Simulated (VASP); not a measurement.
# Lattice of TiGa3 across functionals and dispersion corrections, part 3 of 3

How close do the usual functionals, with and without dispersion, come to the cell of TiGa3? The start is a cell from a database of measured crystal structures.

VASP 6.6.1, plane waves and PAW; the level of theory is named at each step.

Still holding for the runs below: This run has no spin polarisation. Its electron count is odd, so without a moment it is a metal by construction.

So far. Step 3 (Relaxation with LDA): It ends at 14.76 Å³/atom, -6.3 % from the start, with -0.03 GPa left. The conventional cell has a = 3.705 and c = 8.599 Å. Step 4 (Relaxation with PBE): It ends at 15.96 Å³/atom, +1.3 % from the start, with 0.05 GPa left. The conventional cell has a = 3.804 and c = 8.819 Å.

**5. Relaxation with r2SCAN (continued)**

Level of this step: r2SCAN; plane waves and PAW (Ti_sv, Ga_d) (VASP).

Step by step:

```
step  energy less that of the first step (eV)  largest force (eV/Å)  pressure (GPa)  volume (Å³)
   1                                   0.0000                0.0000           -1.95        62.99
   2                                  -0.0063                0.0000            1.14        61.26
   3                                  -0.0083                0.0000            0.19        61.81
   4                                  -0.0082                0.0000            0.03        61.87
   5                                  -0.0083                0.0000            0.05        61.85
   6                                  -0.0084                0.0000            0.00        61.88
```

```
conventional cell, symmetrised  before  after  change
                         a (Å)   3.795  3.765  -0.8 %
                         b (Å)   3.795  3.765  -0.8 %
                         c (Å)   8.748  8.733  -0.2 %
              volume (Å³/atom)   15.75  15.47  -1.8 %
```

Final coordinates:

```xyz
4
Lattice="-1.8823 1.8823 4.3666 1.8823 -1.8823 4.3666 1.8823 1.8823 -4.3666" Properties=species:S:1:pos:R:3 pbc="T T T"
Ti    0.0000    0.0000    0.0000
Ga    0.0000    0.0000    4.3666
Ga    0.0000    1.8823    2.1833
Ga    1.8823    0.0000    2.1833
```

It ends at 15.47 Å³/atom, -1.8 % from the start, with 0.00 GPa left. The conventional cell has a = 3.765 and c = 8.733 Å.

**6. Relaxation with PBEsol + D3(BJ)**

This step: PBEsol with D3(BJ); plane waves and PAW (Ti_sv, Ga_d) (VASP 6.6.1).

A dispersion term adds the long-range attraction that semilocal functionals lack. D3 with Becke-Johnson damping keeps a finite attraction at short range.

INCAR reads:

```
SYSTEM = TiGa3
PREC = Accurate
ENCUT = 520
EDIFF = 1E-06
NELM = 100
ISMEAR = -1
SIGMA = 0.05
LREAL = .FALSE.
ALGO = Normal
GGA = PS
IVDW = 12
NBANDS = 31
LASPH = .TRUE.
LORBIT = 11
LWAVE = .FALSE.
LCHARG = .FALSE.
KPAR = 2
IBRION = 2
NSW = 60
ISIF = 3
EDIFFG = -0.01
```

POSCAR reads:

```
TiGa3
1.0
   -1.8975000000      1.8975000000      4.3740000000
    1.8975000000     -1.8975000000      4.3740000000
    1.8975000000      1.8975000000     -4.3740000000
Ti Ga
1 3
Direct
    0.0000000000      0.0000000000      0.0000000000
    0.5000000000      0.5000000000      0.0000000000
    0.7500000000      0.2500000000      0.5000000000
    0.2500000000      0.7500000000      0.5000000000
```

KPOINTS reads:

```
Automatic mesh
0
Gamma
10 10 10
0 0 0
```

PAW data sets: Ti_sv and Ga_d (PBE family, release 64).

Command:

```console
$ mpirun -np 2 vasp_std
```

Output:

```text
[banner, memory and clock lines left out]
running    2 mpi-ranks, on    1 nodes
[...]
[... a notice as in an earlier step ...]

 LDA part: xc-table for (Slater+PW92), standard interpolation
 POSCAR, INCAR and KPOINTS ok, starting setup
[...]
entering main loop
       N       E                     dE             d eps       ncg     rms          rms(c)
[... 15 cycles as in an earlier step ...]
   1 F= -.21814622E+02 E0= -.21808528E+02  d E =-.218146E+02
[... from here on, the cycles between the ionic steps are left out ...]
   2 F= -.21894573E+02 E0= -.21889544E+02  d E =-.799509E-01
   3 F= -.21933641E+02 E0= -.21928262E+02  d E =-.119018E+00
   4 F= -.21933580E+02 E0= -.21928188E+02  d E =-.118957E+00
   5 F= -.21933633E+02 E0= -.21928211E+02  d E =-.537449E-04
   6 F= -.21933639E+02 E0= -.21928204E+02  d E =-.590655E-04
   7 F= -.21933692E+02 E0= -.21928265E+02  d E =-.531775E-04
   8 F= -.21933688E+02 E0= -.21928260E+02  d E =-.490661E-04
   9 F= -.21933690E+02 E0= -.21928263E+02  d E =-.513280E-04
[...]
reached required accuracy - stopping structural energy minimisation
```

It took 10 min on 2 MPI ranks of AMD EPYC 9R14 (Zen 4), shared host; peak memory 0.69 GiB; 20 min of CPU time.

From OUTCAR (step 6):

```text
 Edisp (eV)   -1.83551

 Edisp (eV)   -1.83570

  Total      -0.00206    -0.00206     0.00898     0.00000    -0.00000     0.00000
  in kB      -0.05650    -0.05650     0.24588     0.00000    -0.00000     0.00000
  external pressure =        0.04 kB  Pullay stress =        0.00 kB

 POSITION                                       TOTAL-FORCE (eV/Angst)
 -----------------------------------------------------------------------------------
      0.00000      3.70071      0.00000         0.000000      0.000000     -0.000000
      1.85035      1.85035      0.00000         0.000000      0.000000     -0.000000
      0.00000      1.85035      2.13651        -0.000000     -0.000000      0.000000
      1.85035      0.00000      2.13651         0.000000      0.000000     -0.000000
 -----------------------------------------------------------------------------------
    total drift:                                0.000000     -0.000000     -0.000000

  FREE ENERGIE OF THE ION-ELECTRON SYSTEM (eV)
  ---------------------------------------------------
  free  energy   TOTEN  =       -21.9336901012 eV

  energy  without entropy=      -21.9228359740  energy(sigma->0) =      -21.92826304

[... 2 parts as in an earlier step ...]

[... 2 further parts left out ...]
[key lines of the parts left out:]
E-fermi :   8.2677
```

Dispersion corrections of this kind ignore metallic screening and tend to overbind metals.

It ends at 14.63 Å³/atom, -7.1 % from the start, with 0.00 GPa left. The conventional cell has a = 3.701 and c = 8.546 Å. Against plain PBEsol, the dispersion term moves a by -1.3 % and c by -1.5 %.

**7. The cells as a table**

This step: relaxed cells at several levels; plane waves and PAW (VASP 6.6.1).

No new run; the numbers come from the runs before.

Lengths are those of the conventional cell; cost is the wall time of each run, as given at its step, times its ranks, without the set-up around it. Results by level, by row:

```
          level  volume (Å³/atom)  change from the start (%)  a (Å)  c (Å)  cost (core minutes)
         PBEsol             15.24                       -3.3  3.749  8.674                 17.2
            LDA             14.76                       -6.3  3.705  8.599                 22.6
            PBE             15.96                        1.3  3.804  8.819                   23
         r2SCAN             15.47                       -1.8  3.765  8.733                 72.1
PBEsol + D3(BJ)             14.63                       -7.1  3.701  8.546                 20.8
```

**8. Outcome**

```yaml
volume_pbesol: 15.24 Å³/atom
volume_lda: 14.76 Å³/atom
volume_pbe: 15.96 Å³/atom
volume_r2scan: 15.47 Å³/atom
volume_pbesol_d3_bj: 14.63 Å³/atom
```

For TiGa3 the levels give volumes between 14.63 Å³/atom (PBEsol + D3(BJ)) and 15.96 Å³/atom (PBE), a spread of 9.1 %, while the cost of the finished runs spans a factor of 4.2. Against the volume of the start, a cell from experiment, PBE comes nearest (+1.3 %) and PBEsol + D3(BJ) lies farthest (-7.1 %); thermal expansion is in that cell alone. Within 2 % of it: PBE and r2SCAN. The costs hold the number of ionic steps as well as the price of the functional. Against the listed lengths the levels give a from -2.5 % to +0.2 % and c from -2.3 % to +0.8 %. Adding D3(BJ) to PBEsol changes the volume by -4.0 % (a by -1.3 % and c by -1.5 %). Pairwise corrections of the D and TS kind ignore the screening in a metal, so they may overbind here. Within 0.02 Å all end in space group I4/mmm; the runs can't lower the symmetry of the start. Each is a single relaxation on the plane waves of the start cell, so larger changes of volume carry a basis-set error that was not tested here. Zero-point and thermal expansion are not included.

[Lines on the potential files, build, host, timing and source positions are cut from VASP's logs without a mark.]

[Logs are printed without paths, hosts, clocks, repeated set-up lines and the standing remarks that a program may print on its own settings, such as how far it seeks lower states.]

[Hosts, paths, dates, database ids (printed as entryN), source tags and the programs' standing remarks are cut or masked in the printed files.]

[A measured line is paired with the nearest computed mode of its activity, which favours agreement.]

[In band tables of VASP the shares of atoms and orbitals are scaled to a sum of 1 inside the atoms' spheres.]
